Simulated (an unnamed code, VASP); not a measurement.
**SiC (Moissanite) in two plane-wave programs**

One calculation is typed for both programs; each brings its own data sets. How far apart do they land? The cell is taken from a series of runs on this material, whose earlier steps may have relaxed, scaled, displaced or heated it; both programs get it as it stands.

Calculated with the unnamed code; plane waves, with VASP 6.6.1 beside it; PBE.

## 1. The structure

Symmetry: P6_3mc, No. 186, hexagonal system. Conventional cell: a = 3.081 Å, b = 3.081 Å, c = 15.125 Å, α = 90.00°, β = 90.00°, γ = 120.00°. Nearest to Si lie 4 C at 1.88 to 1.90 Å. Si has 4 C at 1.89 Å nearest. C has 4 Si at 1.88 to 1.89 Å nearest. Nearest to C lie 4 Si at 1.89 Å. Nearest to C lie 4 Si at 1.89 to 1.90 Å. Farther neighbours are not listed.

## 2. VASP: single point, PBE

With cell and atoms fixed, the geometry can't cause a difference; cores, projectors, grids and the points listed under the comparison can.

Lines of VASP's logs that name or quote its potential files are left out.

File INCAR:

```
SYSTEM = SiC
PREC = Accurate
ENCUT = 520
EDIFF = 1E-06
NELM = 120
ISMEAR = 0
SIGMA = 0.01
LREAL = .FALSE.
ALGO = Normal
GGA = PE
NBANDS = 36
LORBIT = 11
LWAVE = .FALSE.
LCHARG = .FALSE.
ISIF = 2
LASPH = .TRUE.
GGA_COMPAT = .FALSE.
EFERMI = MIDGAP
KPAR = 2
```

File POSCAR:

```
SiC
1.0
    3.0810000000      0.0000000000      0.0000000000
   -1.5405000000      2.6682242691      0.0000000000
    0.0000000000      0.0000000000     15.1248000000
Si C
6 6
Direct
    0.0000000000      0.0000000000      0.0000000000
    0.0000000000      0.0000000000      0.5000000000
    0.3333333333      0.6666666667      0.1664000000
    0.6666666667      0.3333333333      0.6664000000
    0.6666666667      0.3333333333      0.3329000000
    0.3333333333      0.6666666667      0.8329000000
    0.3333333333      0.6666666667      0.0412000000
    0.6666666667      0.3333333333      0.5412000000
    0.6666666667      0.3333333333      0.2080000000
    0.3333333333      0.6666666667      0.7080000000
    0.0000000000      0.0000000000      0.3746000000
    0.0000000000      0.0000000000      0.8746000000
```

File KPOINTS:

```
Automatic mesh
0
Gamma
12 12 2
0 0 0
```

Potentials, in the order of the species: Si and C (PBE family, release 64).

Run with:

```sh
$ mpirun -np 2 vasp_std
```

Numbers of over 12 decimals in the logs are rounded to 6 here.

Output:

```text
[banner, memory and clock lines left out]
running    2 mpi-ranks, on    1 nodes
 distrk:  each k-point on    1 cores,    2 groups
 distr:  one band on    1 cores,    1 groups

 POSCAR found type information on POSCAR SiC
 POSCAR found :  2 types and      12 ions
 LDA part: xc-table for (Slater+PW92), standard interpolation
 POSCAR, INCAR and KPOINTS ok, starting setup
 FFT: planning ... GRIDC
 FFT: planning ... GRID_SOFT
 FFT: planning ... GRID
 WAVECAR not read
 entering main loop
       N       E                     dE             d eps       ncg     rms          rms(c)
DAV:   1     0.125328805825E+03    0.12533E+03   -0.21630E+04  2736   0.119E+03
DAV:   2    -0.892979720994E+02   -0.21463E+03   -0.20153E+03  3608   0.211E+02
DAV:   3    -0.101273989209E+03   -0.11976E+02   -0.11891E+02  3604   0.469E+01
DAV:   4    -0.101455150744E+03   -0.18116E+00   -0.18079E+00  3472   0.661E+00
DAV:   5    -0.101458973576E+03   -0.38228E-02   -0.38199E-02  3500   0.921E-01    0.215E+01
DAV:   6    -0.906523720492E+02    0.10807E+02   -0.31922E+01  3384   0.208E+01    0.963E+00
DAV:   7    -0.904055905716E+02    0.24678E+00   -0.31800E+00  3620   0.678E+00    0.413E+00
DAV:   8    -0.903609540943E+02    0.44636E-01   -0.19624E-01  3280   0.178E+00    0.128E+00
DAV:   9    -0.903564334185E+02    0.45207E-02   -0.28554E-02  3420   0.780E-01    0.183E-01
DAV:  10    -0.903571146204E+02   -0.68120E-03   -0.22304E-03  3432   0.204E-01    0.954E-02
DAV:  11    -0.903572649813E+02   -0.15036E-03   -0.30860E-04  3204   0.965E-02    0.200E-02
DAV:  12    -0.903572664536E+02   -0.14722E-05   -0.13991E-05  3564   0.175E-02    0.907E-03
DAV:  13    -0.903572678506E+02   -0.13971E-05   -0.17222E-06  2332   0.671E-03    0.219E-03
DAV:  14    -0.903572683793E+02   -0.52869E-06   -0.27590E-07  1932   0.252E-03
   1 F= -.90357268E+02 E0= -.90357268E+02  d E =0.000000E+00
```

OUTCAR, selected parts (step 2):

```text
ion  position               nearest neighbor table
   1  0.000  0.000  0.000-   7 1.88   7 1.88   7 1.88  12 1.90   3 3.08   3 3.08   3 3.08   6 3.09
                             6 3.09   6 3.09
   2  0.000  0.000  0.500-   8 1.88   8 1.88   8 1.88  11 1.90   4 3.08   4 3.08   4 3.08   5 3.09
                             5 3.09   5 3.09
   3  0.333  0.667  0.166-   9 1.89   9 1.89   9 1.89   7 1.89   1 3.08   1 3.08   1 3.08   5 3.08
                             5 3.08   5 3.08
   4  0.667  0.333  0.666-  10 1.89  10 1.89  10 1.89   8 1.89   2 3.08   2 3.08   2 3.08   6 3.08
                             6 3.08   6 3.08
   5  0.667  0.333  0.333-  11 1.89  11 1.89  11 1.89   9 1.89   3 3.08   3 3.08   3 3.08   2 3.09
                             2 3.09   2 3.09
   6  0.333  0.667  0.833-  12 1.89  12 1.89  12 1.89  10 1.89   4 3.08   4 3.08   4 3.08   1 3.09
                             1 3.09   1 3.09
   7  0.333  0.667  0.041-   1 1.88   1 1.88   1 1.88   3 1.89
   8  0.667  0.333  0.541-   2 1.88   2 1.88   2 1.88   4 1.89
   9  0.667  0.333  0.208-   3 1.89   3 1.89   3 1.89   5 1.89
  10  0.333  0.667  0.708-   4 1.89   4 1.89   4 1.89   6 1.89
  11  0.000  0.000  0.375-   5 1.89   5 1.89   5 1.89   2 1.90
  12  0.000  0.000  0.875-   6 1.89   6 1.89   6 1.89   1 1.90

  LATTYP: Found a hexagonal cell.
 ALAT       =     3.0810000000
 C/A-ratio  =     4.9090555015

 Subroutine GETGRP returns: Found 12 space group operations
 (whereof  6 operations were pure point group operations)

The static configuration has the point symmetry C_3v.
 The point group associated with its full space group is C_6v.

 Found     38 irreducible k-points:

   k-points           NKPTS =     38   k-points in BZ     NKDIM =     38   number of bands    NBANDS=     36

   dimension x,y,z NGX =    24 NGY =   24 NGZ =  112
   dimension x,y,z NGXF=    48 NGYF=   48 NGZF=  224

   ENCUT  =  520.0 eV  38.22 Ry    6.18 a.u.   5.73  5.73 28.12*2*pi/ulx,y,z

   NELECT =      48.0000    total number of electrons

 k-points in reciprocal lattice and weights: Automatic mesh
   0.00000000  0.00000000  0.00000000       0.003
   0.08333333  0.00000000  0.00000000       0.021
   0.16666667 -0.00000000  0.00000000       0.021
   0.25000000  0.00000000  0.00000000       0.021
   0.33333333 -0.00000000  0.00000000       0.021
   0.41666667 -0.00000000  0.00000000       0.021
   0.50000000  0.00000000  0.00000000       0.010
   0.08333333  0.08333333  0.00000000       0.021
   0.16666667  0.08333333  0.00000000       0.042
[...]
0.33333333  0.25000000  0.50000000       0.042
   0.33333333  0.33333333  0.50000000       0.007

 average (electrostatic) potential at core
       1 -80.4355       2 -80.4355       3 -80.4032       4 -80.4032       5 -80.3521
       6 -80.3521       7 -44.8650       8 -44.8650       9 -44.8021      10 -44.8021
      11 -44.7492      12 -44.7492

 E-fermi :   9.1456

 k-point     1 :       0.0000    0.0000    0.0000
  band No.  band energies     occupation
    ...
     20       7.8511      2.00000
     21       7.8511      2.00000
     22       8.1026      2.00000
     23       8.1384      2.00000
     24       8.1384      2.00000
     25      13.3081      0.00000
     26      13.4796      0.00000
     27      13.8807      0.00000
     28      14.3918      0.00000
     29      14.4242      0.00000
    ...

 k-point     2 :       0.0833    0.0000    0.0000
  band No.  band energies     occupation
    ...
     20       7.6419      2.00000
     21       7.6931      2.00000
     22       7.7428      2.00000
     23       8.0257      2.00000
     24       8.0895      2.00000
     25      13.6132      0.00000
     26      13.8086      0.00000
     27      14.0451      0.00000
     28      14.5071      0.00000
     29      14.6202      0.00000
    ...

 k-point     3 :       0.1667   -0.0000    0.0000
  band No.  band energies     occupation
    ...
     20       6.8145      2.00000
     21       7.3504      2.00000
     22       7.4373      2.00000
     23       7.7994      2.00000
     24       7.9001      2.00000
     25      12.8578      0.00000
     26      13.2364      0.00000
     27      13.3328      0.00000
     28      14.0149      0.00000
     29      14.4942      0.00000
    ...

  Total        2.2784899      2.2784899      2.0124493      0.0000000      0.0000000      0.0000000
  in kB       29.3598622     29.3598622     25.9317519      0.0000000      0.0000000      0.0000000
  external PRESSURE =      28.2171588 kB  Pullay stress =       0.0000000 kB

  energy-cutoff  :      520.00
  volume of cell :      124.34
      direct lattice vectors                 reciprocal lattice vectors
     3.081000000  0.000000000  0.000000000     0.324569945  0.187390545  0.000000000
    -1.540500000  2.668224269  0.000000000     0.000000000  0.374781090  0.000000000
     0.000000000  0.000000000 15.124800000     0.000000000  0.000000000  0.066116577

 POSITION                                       TOTAL-FORCE (eV/Angst)
 -----------------------------------------------------------------------------------
      0.00000      0.00000      0.00000        -0.000000      0.000000     -0.164122
      0.00000      0.00000      7.56240         0.000000      0.000000     -0.164122
     -0.00000      1.77882      2.51677         0.000000     -0.000000     -0.000045
      1.54050      0.88941     10.07917         0.000000      0.000000     -0.000045
      1.54050      0.88941      5.03505        -0.000000      0.000000      0.100901
     -0.00000      1.77882     12.59745         0.000000     -0.000000      0.100901
     -0.00000      1.77882      0.62314        -0.000000      0.000000      0.175364
      1.54050      0.88941      8.18554        -0.000000      0.000000      0.175364
      1.54050      0.88941      3.14596         0.000000      0.000000     -0.042269
     -0.00000      1.77882     10.70836        -0.000000      0.000000     -0.042269
      0.00000      0.00000      5.66575         0.000000      0.000000     -0.069829
      0.00000      0.00000     13.22815         0.000000      0.000000     -0.069829
 -----------------------------------------------------------------------------------
    total drift:                               -0.000000     -0.000000      0.000171

  FREE ENERGIE OF THE ION-ELECTRON SYSTEM (eV)
  ---------------------------------------------------
  free  energy   TOTEN  =       -90.3572683793 eV

  energy  without entropy=      -90.3572683793  energy(sigma->0) =      -90.35726838

 total charge
# of ion       s       p       d       tot
------------------------------------------
    1        0.708   0.971   0.000   1.679
    2        0.708   0.971   0.000   1.679
    3        0.707   0.970   0.000   1.677
    4        0.707   0.970   0.000   1.677
    5        0.708   0.967   0.000   1.675
    6        0.708   0.967   0.000   1.675
    7        0.838   1.709   0.000   2.546
    8        0.838   1.709   0.000   2.546
    9        0.837   1.708   0.000   2.545
   10        0.837   1.708   0.000   2.545
   11        0.837   1.706   0.000   2.544
   12        0.837   1.706   0.000   2.544
--------------------------------------------------
tot          9.271  16.061   0.000  25.332

[... 3 further parts left out ...]
```

The run ends at a pressure of 2.82 GPa, with forces up to 0.18 eV/Å.

## 3. The unnamed code: single point, PBE

The unnamed code runs on its PAW soft_1 files.

The same cell, functional and mesh now go to the unnamed code, which takes its cutoff from its data sets.

File input.yaml:

```yaml
crystal:
  lattice:
    - [3.081, 0.0, 0.0]
    - [-1.5405, 2.6682242691, 0.0]
    - [0.0, 0.0, 15.1248]
  atoms:
    - { symbol: Si, position: [0.0, 0.0, 0.0] }
    - { symbol: Si, position: [0.0, 0.0, 0.5] }
    - { symbol: Si, position: [0.3333333333, 0.6666666667, 0.1664] }
    - { symbol: Si, position: [0.6666666667, 0.3333333333, 0.6664] }
    - { symbol: Si, position: [0.6666666667, 0.3333333333, 0.3329] }
    - { symbol: Si, position: [0.3333333333, 0.6666666667, 0.8329] }
    - { symbol: C, position: [0.3333333333, 0.6666666667, 0.0412] }
    - { symbol: C, position: [0.6666666667, 0.3333333333, 0.5412] }
    - { symbol: C, position: [0.6666666667, 0.3333333333, 0.208] }
    - { symbol: C, position: [0.3333333333, 0.6666666667, 0.708] }
    - { symbol: C, position: [0.0, 0.0, 0.3746] }
    - { symbol: C, position: [0.0, 0.0, 0.8746] }
kpoints:
  mp_grid: { grid: [12, 12, 2] }
hamiltonian:
  xc: pbe
  pseudopotentials: { kind: paw, paw: { folder: soft_1 } }
scf:
  occupations: { method: fixed }
  n_extra_bands: 46
output:
  optics: { e_range: [0, 15], de: 0.05, sigma: 0.15, scissors: 0.923 }
```

Run with:

```sh
$ dft run input.yaml --threads 3 --pin off --max-ram 92160MiB --backend cuda --events-out ev --progress --plain --runs-dir out --devices 1 --max-vram 13GiB
```

Output:

```text
scf.n_extra_bands = 46 over 24 filled bands (N_el = 48.0): the run solves 70 bands
GPUs: using 1 of 1 available (devices: 1).
Engine: dft, x86_64-unknown-linux-gnu
Pseudopotentials: kind: paw
Pseudopotential: Si, paw, valence charge 4, recommended cutoff 420 eV (normal), soft_1/Si.paw
Pseudopotential: C, paw, valence charge 4, recommended cutoff 420 eV (normal), soft_1/C.paw
Functional definition: PBE
  parameter kappa = 0.804
  parameter beta = 0.066725
  exchange = pbe_x(kappa = kappa, mu = beta*pi^2/3)
  correlation = pbe_c(beta = beta)
device memory: the entry about to start is reckoned to put 4.8 GiB on a device that reports 20.9 GiB free (of which the cap on the GPU budget leaves the run 13.0 GiB)
GPU FFT provider: cuFFT
GPU libraries: cuBLAS 13.8.2, cuFFT 12.4.0, cuSOLVER 12.3.4
Crystal: 12 atoms, lattice volume = 124.338 Å³
Basis set: ecut = 420 eV, 2415 PW (Γ)
Bands: 70, of which v1, the nominal top of the filled ones, is band 24 counted from 1 (23 counted from 0)
Symmetry: 12 space group operations
Space group: P63mc (ITA 186), of the structure as read, at distance tolerance 5.0e-5 Å
k-points: 38 of 288
Non-local potential: Si, projectors of the file, l = 0: 2, l = 1: 2, l = 2: 1
Non-local potential: C, projectors of the file, l = 0: 2, l = 1: 2, l = 2: 1
PAW form: soft (Blöchl's): semilocal exchange-correlation on the pseudo side does not see the compensation charge
PAW one-centre angular grid: Si, 110 points (default); XC on 64 Gauss nodes
PAW one-centre angular grid: C, 110 points (default); XC on 64 Gauss nodes
Initial density: superposition of atomic densities (chi_scale 0.1, normalization cell, long waves kept (reshape's long-wave potential 0.00 eV rms))
Initial wavefunctions: pseudopotential atomic-orbital guess
GPU buffer pool allocated for 62208 grid points (all kernels)
GPU transforms: local potential and band sums: pruned to the plane-wave sphere, on 24×24×108
Functional: x = pbe(κ = 0.804, μ = 0.219515), c = pbe(β = 0.066725)
SCF iter   1: F=—  HF=-5331.931461 eV  |F-HF|=—  |Δ(HF+E_count)|=         —  Δρ=1.38e-1  dr2=2.90e1  ethr=3.10e-3  ⟨swp⟩=4.0  Hψ=9836  notcnv=0  defer=1620
preconditioner: auto → none  [insulator: Δε(μ)=3.784 eV  Ē_g=19.150 eV  n_scr=10 (ndim 8)  ℏωp=23.1 eV  f_vac=0.000  ε∞_Penn≈2.5]
SCF iter   2: F=—  HF=-5323.448854 eV  |F-HF|=—  |Δ(HF+E_count)|=    8.48e0  Δρ=4.94e-2  dr2=1.89e0  ethr=3.10e-3  ⟨swp⟩=2.9  Hψ=4330  notcnv=0  defer=1665
SCF iter   3: F=—  HF=-5322.982778 eV  |F-HF|=—  |Δ(HF+E_count)|=   4.66e-1  Δρ=1.98e-2  dr2=2.55e-1  ethr=3.10e-3  ⟨swp⟩=2.3  Hψ=3296  notcnv=0  defer=1663
SCF iter   4: F=—  HF=-5322.986631 eV  |F-HF|=—  |Δ(HF+E_count)|=   3.85e-3  Δρ=3.70e-3  dr2=7.89e-2  ethr=5.32e-4  ⟨swp⟩=2.3  Hψ=1684  notcnv=0  defer=1672
SCF iter   5: F=—  HF=-5322.969412 eV  |F-HF|=—  |Δ(HF+E_count)|=   1.72e-2  Δρ=7.78e-4  dr2=5.56e-4  ethr=1.64e-4  ⟨swp⟩=2.3  Hψ=1793  notcnv=0  defer=1667
SCF iter   6: F=—  HF=-5322.969542 eV  |F-HF|=—  |Δ(HF+E_count)|=   1.31e-4  Δρ=2.70e-4  dr2=4.03e-5  ethr=1.16e-6  ⟨swp⟩=2.1  Hψ=2671  notcnv=0  defer=1672
SCF iter   7: F=—  HF=-5322.969580 eV  |F-HF|=—  |Δ(HF+E_count)|=   3.74e-5  Δρ=4.85e-5  dr2=2.57e-6  ethr=8.40e-8  ⟨swp⟩=2.0  Hψ=1964  notcnv=0  defer=1580
SCF iter   8: F=—  HF=-5322.969532 eV  |F-HF|=—  |Δ(HF+E_count)|=   4.83e-5  Δρ=1.85e-5  dr2=9.63e-7  ethr=5.35e-9  ⟨swp⟩=2.2  Hψ=2908  notcnv=0  defer=1557
SCF iter   9: F=—  HF=-5322.969531 eV  |F-HF|=—  |Δ(HF+E_count)|=   1.13e-7  Δρ=8.73e-6  dr2=1.02e-7  ethr=2.01e-9  ⟨swp⟩=2.1  Hψ=1683  notcnv=0  defer=1557
SCF iter  10: F=—  HF=-5322.969531 eV  |F-HF|=—  |Δ(HF+E_count)|=   1.07e-9  Δρ=2.59e-6  dr2=4.34e-9  ethr=2.13e-10  ⟨swp⟩=2.0  Hψ=1783  notcnv=0  defer=1557
SCF iter  11: F=—  HF=-5322.969531 eV  |F-HF|=—  |Δ(HF+E_count)|=   5.47e-9  Δρ=5.25e-7  dr2=1.91e-10  ethr=9.04e-12  ⟨swp⟩=2.0  Hψ=1986  notcnv=0  defer=1557
SCF iter  12: F=-5322.969531 eV  HF=-5322.969531 eV  |F-HF|=1.36e-11  |Δ(HF+E_count)|=  4.32e-10  Δρ=8.64e-8  dr2=5.50e-12  ethr=1.00e-12  ⟨swp⟩=13.3  Hψ=21724  notcnv=0
SCF 1 converged in 12 iterations: F = -5322.969531 eV  dr2 = 5.50e-12
  greatest PAW one-centre occupation: 0.647 electrons in one spin orbital (limit 2), on the C atom at site 7 (counted from 0), in its partial waves of l = 0
device memory: the entry about to start is reckoned to put 0.1 GiB on a device that reports 20.8 GiB free (of which the cap on the GPU budget leaves the run 13.0 GiB)
Optics k sum: 0 of 38 k-points
Optics k sum: 2 of 38 k-points
[...]
Optics k sum: 38 of 38 k-points
device memory: the entry about to start is reckoned to put 0.1 GiB on a device that reports 30.6 GiB free (of which the cap on the GPU budget leaves the run 13.0 GiB)
SCF converged after 12 iterations
Free energy (F): -5322.969531 eV
Harris-Foulkes:  -5322.969531 eV  (|F-HF|=1.36e-11)
Internal energy: -5322.969531 eV  (E = F + TS)
E sigma→0 (E₀):  -5322.969531 eV
Fermi energy:    9.510666 eV
--- Per-component energies (eV) ---
  E_band       = 171.330477
  E_kinetic    = 799.649787
  E_local      = -574.648456  (includes V_loc(G=0)·N_el)
  E_nonlocal   = 270.823227
  E_hartree    = 191.870188
  E_xc         = -633.880564
  E_vxc        = -652.006029  (∫ρ·V_xc dr)
  E_paw        = -3669.767137  (= ΣΔE_a)
  E_vpaw       = -56.228718  (= ΣTr[D̂ρ^β])
  E_aug_tail   = 0.000308  (compensation charges beyond the density's cutoff)
  E_ewald      = -1707.016885
  E_smearing   = -0.000000  (= −TS)
  E_closure    = 0.000000  (closes the sum)
  Σ components = -5322.969531   (vs F -5322.969531, Δ=0.00e0)
--- Band table (eV; the first three rows and the last of 38) ---
  k-point 0: bands = [... 20 lower, 9.2229, 9.4753, 9.5107, 9.5107, 14.6722, 14.8428, 15.2429, 15.7507, ... 42 higher]
  k-point 1: bands = [... 20 lower, 9.4158, 9.4158, 9.4158, 9.4158, 14.7391, 14.7391, 15.4755, 15.4755, ... 42 higher]
  k-point 2: bands = [... 20 lower, 9.0647, 9.1143, 9.3982, 9.4616, 14.9793, 15.1736, 15.4113, 15.8733, ... 42 higher]
  k-point 37: bands = [... 20 lower, 6.8844, 6.8844, 7.2474, 7.2474, 13.1862, 13.1862, 13.8247, 13.8247, ... 42 higher]
```

It took 58 s on 1 × NVIDIA H100 80GB HBM3 (shared by up to 6 runs) with 3 threads of AMD EPYC 7R13 (Zen 3), shared host; peak memory 1.8 GiB.

## 4. Side by side

Known differences besides the potentials themselves: fixed occupations in the unnamed code, narrow Gaussian smearing in VASP; the cutoff is 420 eV in the unnamed code and 520 eV in VASP. Total energies have different zeros and are not compared.

Compared:

```tsv
quantity	unnamed code	VASP	difference
gap on the k mesh (eV)	2.016	2.014	+0.002
```

A gap on the mesh is an upper bound, since the band edges may lie between its points.

## 5. Outcome

```
difference in gap on the k mesh (single point, PBE) : 0.0020 eV
```

The difference in gap on the k mesh is 0.0020 eV (single point, PBE), within the 0.08 eV picked in this series as the mark of a large difference. How closely two codes agree says nothing of how well the functional describes the real material.

[Lines on the potential files, build, host, timing and source positions are cut from VASP's logs without a mark.]

[Logs are printed without paths, hosts, clocks, repeated set-up lines and the standing remarks that a program may print on its own settings, such as how far it seeks lower states.]

[Hosts, paths, dates, database ids (printed as entryN), source tags and the programs' standing remarks are cut or masked in the printed files.]

[VASP runs that did not converge can be left out without a line of their own.]
